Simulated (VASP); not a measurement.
# Si (I4_1/amd) in VASP: single point with PBEsol

Aim: the single point of Si with PBEsol.

All numbers are computed with VASP 6.6.1; they aren't measurements. Logs are shortened: lines on timing, memory, paths and dates and some standing lists are left out, and cuts for length are marked.

### Step 1. The cell of the first run

The structure is tetragonal, space group I4_1/amd (No. 141). The conventional cell has a = 4.780 Å, b = 4.780 Å, c = 2.759 Å, α = 90.00°, β = 90.00°, γ = 90.00°. Within 3.3 Å of Si (site symmetry -4m2) lie 10 Si at 2.49 to 3.16 Å.

### Step 2. Single point, PBEsol (strained)

INCAR reads:

```
ALGO = Normal
EDIFF = 1E-6
ENCUT = 520
GGA = PS
ISIF = 2
ISMEAR = 0
LASPH = True
LCHARG = True
LELF = True
LREAL = False
LVHAR = True
LWAVE = False
NBANDS = 11
NELM = 60
PREC = Accurate
SIGMA = 0.1
```

KPOINTS reads:

```
k-points
0
Gamma
  16 16 16
```

POSCAR reads:

```
Si
1.0
   -2.3897504399      2.3897504399      1.3794451584
    2.3897504399     -2.3897504399      1.3794451584
    2.3897504399      2.3897504399     -1.3794451584
Si
2
Direct
    0.2500000000      0.7500000000      0.5000000000
    0.5000000000      0.5000000000      0.0000000000
```

Potentials or basis: VASP PAW PBE potentials, release 64 (Si).

On the command line:

```bash
cat potpaw_PBE.64/Si/POTCAR > POTCAR
mpirun -np 1 vasp_std > vasp.out
```

OUTCAR:

```text
EDIFF = 1E-6
   ENCUT = 520
   GGA = PS
   ISIF = 2
   ISMEAR = 0
   LASPH = True
   LREAL = False
   NELM = 60
   PREC = Accurate

 ion  position               nearest neighbor table
   1  0.250  0.750  0.500-   2 2.49   2 2.49   2 2.49   2 2.49
   2  0.500  0.500  0.000-   1 2.49   1 2.49   1 2.49   1 2.49

  LATTYP: Found a body centered tetragonal cell.
 ALAT       =     4.7795008798
 C/A-ratio  =     0.5772339803

  Lattice vectors:

 A1 = (  -2.3897504399,   2.3897504399,   1.3794451584)
 A2 = (   2.3897504399,  -2.3897504399,   1.3794451584)
 A3 = (   2.3897504399,   2.3897504399,  -1.3794451584)

Analysis of symmetry for initial positions (statically):
=====================================================================
 Subroutine PRICEL returns:
 Original cell was already a primitive cell.

 Routine SETGRP: Setting up the symmetry group for a
 body centered tetragonal supercell.

 Subroutine GETGRP returns: Found 16 space group operations
 (whereof  8 operations were pure point group operations)
 out of a pool of 16 trial point group operations.

The static configuration has the point symmetry D_2d.
 The point group associated with its full space group is D_4h.

Analysis of symmetry for dynamics (positions and initial velocities):
=====================================================================
 Subroutine PRICEL returns:
 Original cell was already a primitive cell.

 Routine SETGRP: Setting up the symmetry group for a
 body centered tetragonal supercell.

 Subroutine GETGRP returns: Found 16 space group operations
 (whereof  8 operations were pure point group operations)
 out of a pool of 16 trial point group operations.

The dynamic configuration has the point symmetry D_2d.
 The point group associated with its full space group is D_4h.

 Subroutine INISYM returns: Found 16 space group operations
 (whereof  8 operations are pure point group operations),
 and found     1 'primitive' translations

----------------------------------------------------------------------------------------

                                     Primitive cell

  volume of cell :      31.5115

  direct lattice vectors                    reciprocal lattice vectors
    -2.389750440  2.389750440  1.379445158     0.000000000  0.209226868  0.362464573
     2.389750440 -2.389750440  1.379445158     0.209226868  0.000000000  0.362464573
     2.389750440  2.389750440 -1.379445158     0.209226868  0.209226868  0.000000000

  length of vectors
     3.650299067  3.650299067  3.650299067     0.418516964  0.418516964  0.295891474

  position of ions in fractional coordinates (direct lattice)
     0.250000000  0.750000000  0.500000000
     0.500000000  0.500000000  0.000000000

  ion indices of the primitive-cell ions
   primitive index   ion index
                 1           1
                 2           2

----------------------------------------------------------------------------------------

 KPOINTS: k-points

Automatic generation of k-mesh.
 Grid dimensions read from file:
 generate k-points for:   16   16   16

 Generating k-lattice:

  Cartesian coordinates                     Fractional coordinates (reciprocal lattice)
     0.000000000  0.013076679  0.022654036     0.062500000  0.000000000  0.000000000
     0.013076679  0.000000000  0.022654036     0.000000000  0.062500000  0.000000000
     0.013076679  0.013076679  0.000000000     0.000000000  0.000000000  0.062500000

  Length of vectors
     0.026157310  0.026157310  0.018493217

  Shift w.r.t. Gamma in fractional coordinates (k-lattice)
     0.000000000  0.000000000  0.000000000

 Subroutine IBZKPT returns following result:
 ===========================================

 Found    349 irreducible k-points:

 Following reciprocal coordinates:
            Coordinates               Weight
  0.000000  0.000000  0.000000      1.000000
  0.062500  0.000000  0.000000      8.000000
  0.125000  0.000000  0.000000      8.000000
  0.187500  0.000000 -0.000000      8.000000
  0.250000  0.000000  0.000000      8.000000
  0.312500  0.000000 -0.000000      8.000000
[... 16 lines left out ...]
 -0.125000  0.062500  0.000000     16.000000
 -0.062500  0.062500  0.000000      4.000000
 [... further k-points ...]
   k-points           NKPTS =    349   k-points in BZ     NKDIM =    349   number of bands    NBANDS=     11
   number of dos      NEDOS =    301   number of ions     NIONS =      2
   total plane-waves  NPLWV =  21952
   dimension x,y,z NGX =    28 NGY =   28 NGZ =   28
   dimension x,y,z NGXF=    56 NGYF=   56 NGZF=   56
   ions per type =               2
   NGX,Y,Z   is equivalent  to a cutoff of  12.75, 12.75, 12.75 a.u.
   NGXF,Y,Z  is equivalent  to a cutoff of  25.50, 25.50, 25.50 a.u.
 SYSTEM =  unknown system
   PREC   = accura    normal or accurate (medium, high low for compatibility)
   ISTART =      0    job   : 0-new  1-cont  2-samecut
   ICHARG =      2    charge: 1-file 2-atom 10-const
   ISPIN  =      1    spin polarized calculation?
   LNONCOLLINEAR =      F non collinear calculations
   LSORBIT =      F    spin-orbit coupling
   LASPH  =      T    aspherical Exc in radial PAW
   ENCUT  =  520.0 eV  38.22 Ry    6.18 a.u.   6.79  6.79  6.79*2*pi/ulx,y,z
   NELM   =     60;   NELMIN=  2; NELMDL= -5     # of ELM steps
   EDIFF  = 0.1E-05   stopping-criterion for ELM
   LREAL  =      F    real-space projection
[... 7 lines left out ...]
   TEBEG  =    0.0;   TEEND  =   0.0 temperature during run
   PSTRESS=    0.0 pullay stress
   NELECT =       8.0000    total number of electrons
   NUPDOWN=      -1.0000    fix difference up-down
   EMIN   =  10.00;   EMAX   =-10.00  energy-range for DOS
   EFERMI =   0.00;   METHOD = LEGACY
   ISMEAR =     0;   SIGMA  =   0.10  broadening in eV -4-tet -1-fermi 0-gaus
   EFERMI_NEDOS =   21; number of points for ismear=-14 and -15
   IALGO  =     38    algorithm
   IMIX   =      4    mixing-type and parameters
     AMIX     =   0.40;   BMIX     =  1.00
     AMIX_MAG =   1.60;   BMIX_MAG =  1.00
  volume/ion in A,a.u.               =      15.76       106.33
  Fermi-wavevector in a.u.,A,eV,Ry     =   1.036609  1.958907 14.620253  1.074558
  Thomas-Fermi vector in A             =   2.171008
   LORBIT       =      0    0 simple, 1 ext, 2 COOP (PROOUT), +10 PAW based schemes
   GGA     = PS    functional components
   LHFCALC =     F    Hartree Fock is set to
   AEXX    =    0.0000 exact exchange contribution
   IVDW    =     0    specifies the selected vdW correction
   LEPSILON=     F    determine dielectric tensor
   LRPA    =     F    only Hartree local field effects (RPA)
 non-spin polarized calculation
 Gauss-broadening in eV      SIGMA  =   0.10
  energy-cutoff  :      520.00
  volume of cell :       31.51
 maximum number of plane-waves:       874
   NGX = 13   NGY = 13   NGZ = 13

 number of electron       7.9999999 magnetization

 Free energy of the ion-electron system (eV)
  ---------------------------------------------------
  ext. energy  EPLUGINS =         0.00000000
  ---------------------------------------------------
  free energy    TOTEN  =       -11.09256494 eV

  energy without entropy =      -11.08905333  energy(sigma->0) =      -11.09080914

 E-fermi :   8.6807     XC(G=0): -10.8386

 val. band max:        8.6696970398   @ k =   0.4375   0.3750  -0.0000
 cond. band min:       8.6844037781   @ k =  -0.1875  -0.4375   0.0625
 fundamental gap:      0.0147067383
 Fermi energy:         8.6807155802

 k-point     1 :       0.0000    0.0000    0.0000
  band No.  band energies     occupation
      1      -4.7690      2.00000
      2       6.5042      2.00000
      3       6.5042      2.00000
      4       7.1822      2.00000
      5      10.4883      0.00000
      6      15.7142      0.00000
      7      16.7730      0.00000
      8      17.5018      0.00000
      9      17.5018      0.00000
     10      18.8798      0.00000
     11      19.0785      0.00000

 k-point     2 :       0.0625    0.0000    0.0000
  band No.  band energies     occupation
      1      -4.6710      2.00000
      2       6.1186      2.00000
      3       6.4458      2.00000
      4       7.7327      2.00000
      5      10.7225      0.00000
      6      15.0233      0.00000
      7      15.7229      0.00000
      8      17.1523      0.00000
      9      17.1958      0.00000
     10      18.6385      0.00000
     11      19.7216      0.00000

 k-point     3 :       0.1250    0.0000    0.0000
  band No.  band energies     occupation
      1      -4.3772      2.00000
      2       5.6775      2.00000
      3       6.3217      2.00000
      4       8.6492      1.34416
      5      11.3618      0.00000
      6      13.4399      0.00000
      7      14.0587      0.00000
      8      16.2195      0.00000
      9      16.2967      0.00000
     10      17.7116      0.00000
     11      19.8964      0.00000

 k-point     4 :       0.1875    0.0000   -0.0000
  band No.  band energies     occupation
      1      -3.8890      2.00000
      2       5.3865      2.00000
      3       6.2218      2.00000
      4       9.5498      0.00000
      5      11.6147      0.00000
      6      12.2371      0.00000
      7      12.5219      0.00000
      8      14.9638      0.00000
      9      15.4052      0.00000
     10      16.8097      0.00000
     11      20.0045      0.00000
[... 239 lines left out ...]
 k-point    22 :      -0.1875    0.0625    0.0000
  band No.  band energies     occupation
      1      -4.2302      2.00000
      2       4.7049      2.00000
      3       6.2792      2.00000
      4       9.3173      0.00000
      5      12.1149      0.00000
      6      12.9997      0.00000
      7      13.8321      0.00000
      8      15.7678      0.00000
      9      16.4503      0.00000
     10      17.8553      0.00000
     11      19.5384      0.00000

 k-point    23 :      -0.1250    0.0625    0.0000
  band No.  band energies     occupation
      1      -4.5728      2.00000
      2       5.1013      2.00000
      3       6.4614      2.00000
      4       8.4418      1.99927
      5      11.3406      0.00000
      6      14.4659      0.00000
      7      15.5469      0.00000
      8      16.8223      0.00000
      9      17.2091      0.00000
     10      18.6633      0.00000
     11      19.4330      0.00000

 k-point    24 :      -0.0625    0.0625    0.0000
  band No.  band energies     occupation
      1      -4.7199      2.00000
      2       5.6344      2.00000
      3       6.5482      2.00000
      4       7.8427      2.00000
      5      10.8201      0.00000
      6      15.2996      0.00000
      7      16.7153      0.00000
      8      17.2891      0.00000
      9      17.6155      0.00000
     10      18.7427      0.00000
     11      19.1952      0.00000

 [... further k-points ...]
[... 5 lines left out ...]
  --------------------------------------------------------------------------------------
  -------------------------------------------------------------------------------------
  Total       -0.6943848     -0.6943848     -1.1429638      0.0000000      0.0000000      0.0000000
  in kB      -35.3054110    -35.3054110    -58.1130333      0.0000000      0.0000000      0.0000000
  external PRESSURE =     -42.9079518 kB  Pullay stress =       0.0000000 kB

 VOLUME and BASIS-vectors are now :
 -----------------------------------------------------------------------------
  energy-cutoff  :      520.00
  volume of cell :       31.51
      direct lattice vectors                 reciprocal lattice vectors
    -2.389750440  2.389750440  1.379445158     0.000000000  0.209226868  0.362464573
     2.389750440 -2.389750440  1.379445158     0.209226868  0.000000000  0.362464573
     2.389750440  2.389750440 -1.379445158     0.209226868  0.209226868  0.000000000

 POSITION                                       TOTAL-FORCE (eV/Angst)
 -----------------------------------------------------------------------------------
      2.38975      0.00000      0.68972         0.000000      0.000000     -0.000000
      0.00000      0.00000      1.37945        -0.000000     -0.000000      0.000000
 -----------------------------------------------------------------------------------
    total drift:                                0.000000      0.000000      0.000000

  FREE ENERGIE OF THE ION-ELECTRON SYSTEM (eV)
  ---------------------------------------------------
  free  energy   TOTEN  =       -11.0925649422 eV

  energy  without entropy=      -11.0890533309  energy(sigma->0) =      -11.09080914
```

Wall time 57 s (1 thread of AMD EPYC 9R14 (Zen 4), shared host); peak memory 0.19 GiB.

Results:

- Free energy: -11.0926 eV
- Pressure: -4.3 GPa
- Band gap on the k mesh: zero (band 4 reaches 11.03 eV, above the bottom of band 5 at 4.60 eV)

Caveat: the cell differs from its parent crystal (strained); the PAW data sets were made with another functional, which shifts forces and pressure a little.
